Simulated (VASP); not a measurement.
# LaS (Fm-3m) in VASP: a series of runs

One crystal, LaS, is run at these levels: PBEsol; tasks: single point.

Everything below comes from runs of VASP 6.6.1. Logs are shortened: lines on timing, memory, paths and dates and some standing lists are left out, and cuts for length are marked.

### Step 1. The crystal as given

It takes space group Fm-3m (No. 225, cubic). Conventional cell: a = 5.806 Å, b = 5.806 Å, c = 5.806 Å, α = 90.00°, β = 90.00°, γ = 90.00°. La (site symmetry m-3m) is surrounded by 6 S at 2.90 Å. S (site symmetry m-3m) is surrounded by 6 La at 2.90 Å.

### Step 2. Single point, PBEsol

INCAR reads:

```
SYSTEM = LaS
ALGO     = Fast           ! electronic algorithm
EDIFF    = 1E-6           ! SCF threshold, eV
ENCUT    = 520            ! plane-wave cutoff, eV
GGA      = PS             ! functional
ISIF     = 2              ! what is computed and relaxed
ISMEAR   = -1             ! smearing method
LASPH    = .True.         ! aspherical terms in the spheres
LCHARG   = .False.        ! write CHGCAR
LREAL    = .False.        ! projectors in reciprocal space
LWAVE    = .False.        ! write WAVECAR
NBANDS   = 16             ! bands
NELM     = 100            ! most SCF steps
PREC     = Accurate       ! precision mode
SIGMA    = 0.05           ! smearing width, eV
```

KPOINTS reads:

```
k-points
0
Gamma
  10 10 10
  0 0 0
```

POSCAR reads:

```
LaS
1.0
    0.0000000000      2.9029449163      2.9029449163
    2.9029449163      0.0000000000      2.9029449163
    2.9029449163      2.9029449163      0.0000000000
La S
1 1
Direct
    0.0000000000      0.0000000000      0.0000000000
    0.5000000000      0.5000000000      0.5000000000
```

Potentials or basis: VASP PAW PBE potentials, release 64 (La, S).

Started as:

```console
$ cat potpaw_PBE.64/La/POTCAR potpaw_PBE.64/S/POTCAR > POTCAR
$ mpirun -np 1 vasp_std > vasp.out
```

OUTCAR:

```text
SYSTEM = LaS
   EDIFF = 1E-6
   ENCUT = 520
   GGA = PS
   ISIF = 2
   ISMEAR = -1
   LASPH = .True.
   LREAL = .False.
   NELM = 100
   PREC = Accurate

 ion  position               nearest neighbor table
   1  0.000  0.000  0.000-   2 2.90   2 2.90   2 2.90   2 2.90   2 2.90   2 2.90
   2  0.500  0.500  0.500-   1 2.90   1 2.90   1 2.90   1 2.90   1 2.90   1 2.90

  LATTYP: Found a face centered cubic cell.
 ALAT       =     5.8058898326

  Lattice vectors:

 A1 = (   0.0000000000,   2.9029449163,   2.9029449163)
 A2 = (   2.9029449163,   0.0000000000,   2.9029449163)
 A3 = (   2.9029449163,   2.9029449163,   0.0000000000)

Analysis of symmetry for initial positions (statically):
=====================================================================
 Subroutine PRICEL returns:
 Original cell was already a primitive cell.

 Routine SETGRP: Setting up the symmetry group for a
 face centered cubic supercell.

 Subroutine GETGRP returns: Found 48 space group operations
 (whereof 48 operations were pure point group operations)
 out of a pool of 48 trial point group operations.

The static configuration has the point symmetry O_h .

Analysis of symmetry for dynamics (positions and initial velocities):
=====================================================================
 Subroutine PRICEL returns:
 Original cell was already a primitive cell.

 Routine SETGRP: Setting up the symmetry group for a
 face centered cubic supercell.

 Subroutine GETGRP returns: Found 48 space group operations
 (whereof 48 operations were pure point group operations)
 out of a pool of 48 trial point group operations.

The dynamic configuration has the point symmetry O_h .

 Subroutine INISYM returns: Found 48 space group operations
 (whereof 48 operations are pure point group operations),
 and found     1 'primitive' translations

----------------------------------------------------------------------------------------

                                     Primitive cell

  volume of cell :      48.9268

  direct lattice vectors                    reciprocal lattice vectors
     0.000000000  2.902944916  2.902944916    -0.172238887  0.172238887  0.172238887
     2.902944916  0.000000000  2.902944916     0.172238887 -0.172238887  0.172238887
     2.902944916  2.902944916  0.000000000     0.172238887  0.172238887 -0.172238887

  length of vectors
     4.105384071  4.105384071  4.105384071     0.298326502  0.298326502  0.298326502

  position of ions in fractional coordinates (direct lattice)
     0.000000000  0.000000000  0.000000000
     0.500000000  0.500000000  0.500000000

  ion indices of the primitive-cell ions
   primitive index   ion index
                 1           1
                 2           2

----------------------------------------------------------------------------------------

 KPOINTS: k-points

Automatic generation of k-mesh.
 Grid dimensions read from file:
 generate k-points for:   10   10   10

 Generating k-lattice:

  Cartesian coordinates                     Fractional coordinates (reciprocal lattice)
    -0.017223889  0.017223889  0.017223889     0.100000000  0.000000000  0.000000000
     0.017223889 -0.017223889  0.017223889     0.000000000  0.100000000  0.000000000
     0.017223889  0.017223889 -0.017223889     0.000000000  0.000000000  0.100000000

  Length of vectors
     0.029832650  0.029832650  0.029832650

  Shift w.r.t. Gamma in fractional coordinates (k-lattice)
     0.000000000  0.000000000  0.000000000

 Subroutine IBZKPT returns following result:
 ===========================================

 Found     47 irreducible k-points:

 Following reciprocal coordinates:
            Coordinates               Weight
  0.000000  0.000000  0.000000      1.000000
  0.100000  0.000000  0.000000      8.000000
  0.200000  0.000000  0.000000      8.000000
  0.300000  0.000000  0.000000      8.000000
  0.400000  0.000000  0.000000      8.000000
  0.500000  0.000000  0.000000      4.000000
[... 16 lines left out ...]
  0.300000  0.300000  0.000000      6.000000
  0.400000  0.300000  0.000000     24.000000
 [... further k-points ...]
   k-points           NKPTS =     47   k-points in BZ     NKDIM =     47   number of bands    NBANDS=     16
   number of dos      NEDOS =    301   number of ions     NIONS =      2
   total plane-waves  NPLWV =  32768
   dimension x,y,z NGX =    32 NGY =   32 NGZ =   32
   dimension x,y,z NGXF=    64 NGYF=   64 NGZF=   64
   ions per type =               1   1
   NGX,Y,Z   is equivalent  to a cutoff of  12.96, 12.96, 12.96 a.u.
   NGXF,Y,Z  is equivalent  to a cutoff of  25.92, 25.92, 25.92 a.u.
 SYSTEM =  LaS
   PREC   = accura    normal or accurate (medium, high low for compatibility)
   ISTART =      0    job   : 0-new  1-cont  2-samecut
   ICHARG =      2    charge: 1-file 2-atom 10-const
   ISPIN  =      1    spin polarized calculation?
   LNONCOLLINEAR =      F non collinear calculations
   LSORBIT =      F    spin-orbit coupling
   LASPH  =      T    aspherical Exc in radial PAW
   ENCUT  =  520.0 eV  38.22 Ry    6.18 a.u.   7.63  7.63  7.63*2*pi/ulx,y,z
   NELM   =    100;   NELMIN=  2; NELMDL= -5     # of ELM steps
   EDIFF  = 0.1E-05   stopping-criterion for ELM
   LREAL  =      F    real-space projection
   EDIFFG = 0.1E-04   stopping-criterion for IOM
   NSW    =      0    number of steps for IOM
   IBRION =     -1    ionic relax: 0-MD 1-quasi-New 2-CG
   NFREE  =      0    steps in history (QN), initial steepest desc. (CG)
   ISIF   =      2    stress and relaxation
   ISYM   =      2    0-nonsym 1-usesym 2-fastsym
   POTIM  = 0.5000    time-step for ionic-motion
   TEBEG  =    0.0;   TEEND  =   0.0 temperature during run
   PSTRESS=    0.0 pullay stress
   NELECT =      17.0000    total number of electrons
   NUPDOWN=      -1.0000    fix difference up-down
   EMIN   =  10.00;   EMAX   =-10.00  energy-range for DOS
   EFERMI =   0.00;   METHOD = LEGACY
   ISMEAR =    -1;   SIGMA  =   0.05  broadening in eV -4-tet -1-fermi 0-gaus
   EFERMI_NEDOS =   21; number of points for ismear=-14 and -15
   IALGO  =     68    algorithm
   IMIX   =      4    mixing-type and parameters
     AMIX     =   0.40;   BMIX     =  1.00
     AMIX_MAG =   1.60;   BMIX_MAG =  1.00
  volume/ion in A,a.u.               =      24.46       165.09
  Fermi-wavevector in a.u.,A,eV,Ry     =   1.150913  2.174909 18.022275  1.324600
  Thomas-Fermi vector in A             =   2.287574
   LORBIT       =      0    0 simple, 1 ext, 2 COOP (PROOUT), +10 PAW based schemes
   GGA     = PS    functional components
   LHFCALC =     F    Hartree Fock is set to
   AEXX    =    0.0000 exact exchange contribution
   IVDW    =     0    specifies the selected vdW correction
   LEPSILON=     F    determine dielectric tensor
   LRPA    =     F    only Hartree local field effects (RPA)
 non-spin polarized calculation
 RMM-DIIS sequential band-by-band and
  energy-cutoff  :      520.00
  volume of cell :       48.93
 maximum number of plane-waves:      1363
   NGX = 15   NGY = 15   NGZ = 15

 number of electron      17.0000000 magnetization

 Free energy of the ion-electron system (eV)
  ---------------------------------------------------
  ext. energy  EPLUGINS =         0.00000000
  ---------------------------------------------------
  free energy    TOTEN  =       -14.20218423 eV

  energy without entropy =      -14.19347659  energy(sigma->0) =      -14.19783041

 E-fermi :   9.0310     XC(G=0): -10.3515

 val. band max:        8.9871990917   @ k =  -0.4000   0.3000   0.0000
 cond. band min:       9.0323316259   @ k =  -0.1000   0.1000   0.0000
 fundamental gap:      0.0451325342
 Fermi energy:         9.0310347848

 k-point     1 :       0.0000    0.0000    0.0000
  band No.  band energies     occupation
      1     -23.9149      2.00000
      2      -7.4201      2.00000
      3      -7.4201      2.00000
      4      -7.4201      2.00000
      5      -4.8795      2.00000
      6       5.7902      2.00000
[... 8 lines left out ...]
     15      10.6541      0.00000
     16      11.2907      0.00000

 k-point     2 :       0.1000    0.0000    0.0000
  band No.  band energies     occupation
      1     -23.9066      2.00000
      2      -7.6112      2.00000
      3      -7.4262      2.00000
      4      -7.4262      2.00000
      5      -4.6641      2.00000
      6       5.4345      2.00000
[... 8 lines left out ...]
     15      11.0879      0.00000
     16      11.2929      0.00000

 k-point     3 :       0.2000    0.0000    0.0000
  band No.  band energies     occupation
      1     -23.8847      2.00000
      2      -8.0158      2.00000
      3      -7.4421      2.00000
      4      -7.4421      2.00000
      5      -4.1923      2.00000
      6       4.6782      2.00000
[... 8 lines left out ...]
     15      11.2967      0.00000
     16      11.4177      0.00000

 k-point     4 :       0.3000    0.0000    0.0000
  band No.  band energies     occupation
      1     -23.8574      2.00000
      2      -8.4125      2.00000
      3      -7.4614      2.00000
      4      -7.4614      2.00000
      5      -3.7035      2.00000
      6       3.9242      2.00000
[... 8 lines left out ...]
     15      11.3020      0.00000
     16      11.6392      0.00000
[... 324 lines left out ...]
 k-point    22 :      -0.2000    0.2000    0.0000
  band No.  band energies     occupation
      1     -23.8483      2.00000
      2      -8.3435      2.00000
      3      -7.6577      2.00000
      4      -7.4451      2.00000
      5      -3.7496      2.00000
      6       3.8163      2.00000
[... 8 lines left out ...]
     15      11.2584      0.00000
     16      11.6312      0.00000

 k-point    23 :       0.3000    0.3000    0.0000
  band No.  band energies     occupation
      1     -23.8397      2.00000
      2      -8.1605      2.00000
      3      -7.6224      2.00000
      4      -7.6224      2.00000
      5      -4.2535      2.00000
      6       4.2020      2.00000
[... 8 lines left out ...]
     15      11.5062      0.00000
     16      11.5155      0.00000

 k-point    24 :       0.4000    0.3000    0.0000
  band No.  band energies     occupation
      1     -23.8226      2.00000
      2      -8.2400      2.00000
      3      -7.6872      2.00000
      4      -7.6519      2.00000
      5      -4.3037      2.00000
      6       4.4877      2.00000
[... 8 lines left out ...]
     15      11.3241      0.00000
     16      11.5372      0.00000

 [... further k-points ...]

------------------------ aborting loop because EDIFF is reached ----------------------------------------

  FORCE on cell =-STRESS in cart. coord.  units (eV):
  Direction    XX          YY          ZZ          XY          YZ          ZX
  --------------------------------------------------------------------------------------
  -------------------------------------------------------------------------------------
  Total       -0.0300270     -0.0300270     -0.0300270     -0.0000000      0.0000000      0.0000000
  in kB       -0.9832767     -0.9832767     -0.9832767     -0.0000000      0.0000000      0.0000000
  external PRESSURE =      -0.9832767 kB  Pullay stress =       0.0000000 kB

 VOLUME and BASIS-vectors are now :
 -----------------------------------------------------------------------------
  energy-cutoff  :      520.00
  volume of cell :       48.93
      direct lattice vectors                 reciprocal lattice vectors
     0.000000000  2.902944916  2.902944916    -0.172238887  0.172238887  0.172238887
     2.902944916  0.000000000  2.902944916     0.172238887 -0.172238887  0.172238887
     2.902944916  2.902944916  0.000000000     0.172238887  0.172238887 -0.172238887

 POSITION                                       TOTAL-FORCE (eV/Angst)
 -----------------------------------------------------------------------------------
      0.00000      0.00000      0.00000         0.000000      0.000000      0.000000
      2.90294      2.90294      2.90294        -0.000000     -0.000000     -0.000000
 -----------------------------------------------------------------------------------
    total drift:                                0.000000     -0.000000     -0.000000

  FREE ENERGIE OF THE ION-ELECTRON SYSTEM (eV)
  ---------------------------------------------------
  free  energy   TOTEN  =       -14.2021842317 eV

  energy  without entropy=      -14.1934765947  energy(sigma->0) =      -14.19783041
```

Run time: 56 s. Hardware: 1 thread of Intel Xeon Platinum 8375C at 2.90GHz (Ice Lake), shared host; peak memory 0.21 GiB.

What came out:

| Property | Result |
| --- | --- |
| Free energy | -14.2022 eV |
| Pressure | -0.1 GPa |
| Band gap on the k mesh | none (metal or under the smearing width) |

Levels at points of the mesh, in eV from the Fermi level:
```
           k point  band 4  band 5  band 6  band 7  band 8  band 9  band 10  band 11  band 12  band 13
(0.00, 0.00, 0.00)  -16.45  -13.91   -3.24   -3.24   -3.24    0.15     0.15     0.15     1.16     1.16
(0.50, 0.00, 0.00)  -16.51  -12.25   -5.83   -4.80   -4.80    1.21     1.66     1.66     2.05     2.05
(0.50, 0.50, 0.00)  -16.76  -13.81   -3.60   -3.27   -3.27   -1.98     1.86     1.88     2.01     2.01
```

Caveat: the PAW data sets were made with another functional, which shifts forces and pressure a little. The run has no spin-orbit coupling, so splittings on La are missing.

### Step 3. Single point, PBEsol, non-collinear spin, zero start, spin-orbit coupling

INCAR reads:

```
PREC     = Accurate       # precision mode
ENCUT    = 520            # plane-wave cutoff, eV
EDIFF    = 1E-6           # SCF threshold, eV
ISMEAR   = -1             # smearing method
SIGMA    = 0.05           # smearing width, eV
LREAL    = False          # projectors in reciprocal space
LASPH    = True           # aspherical terms in the spheres
NELM     = 150            # most SCF steps
ALGO     = Fast           # electronic algorithm
ISIF     = 2              # what is computed and relaxed
LWAVE    = False          # write WAVECAR
LCHARG   = True           # write CHGCAR
MAGMOM   = 0 0 0 0 0 0    # initial moments
LORBIT   = 11             # projections on sites
LSORBIT  = True           # spin-orbit coupling
GGA_COMPAT= False        
LORBMOM  = True         
LMAXMIX  = 6              # l up to which the mixer works
GGA      = PS             # functional
LVHAR    = True         
NBANDS   = 29             # bands
```

KPOINTS reads:

```
Automatic mesh
0
Gamma
  10 10 10
```

POSCAR is that of step 2.

Potentials or basis: VASP PAW PBE potentials, release 64 (La, S).

Started as:

```console
$ cat potpaw_PBE.64/La/POTCAR potpaw_PBE.64/S/POTCAR > POTCAR
$ mpirun -np 1 vasp_ncl > vasp.out
```

It took 9 min on 1 thread of Intel Xeon Platinum 8375C at 2.90GHz (Ice Lake), shared host; peak memory 0.38 GiB.

It converged, with:

```yaml
Free_energy: -14.4951 eV
Pressure: -0.1 GPa
Net_moment: 0.00 μB per cell
Valence_electrons_inside_the_program's_atomic_spheres: La 8.60; S 3.74
```

Moments on the atoms (μB; x, y, z):
```
La  0.00 0.00 0.00
S   0.00 0.00 0.00
```

Caveat: the PAW data sets were made with another functional, which shifts forces and pressure a little.
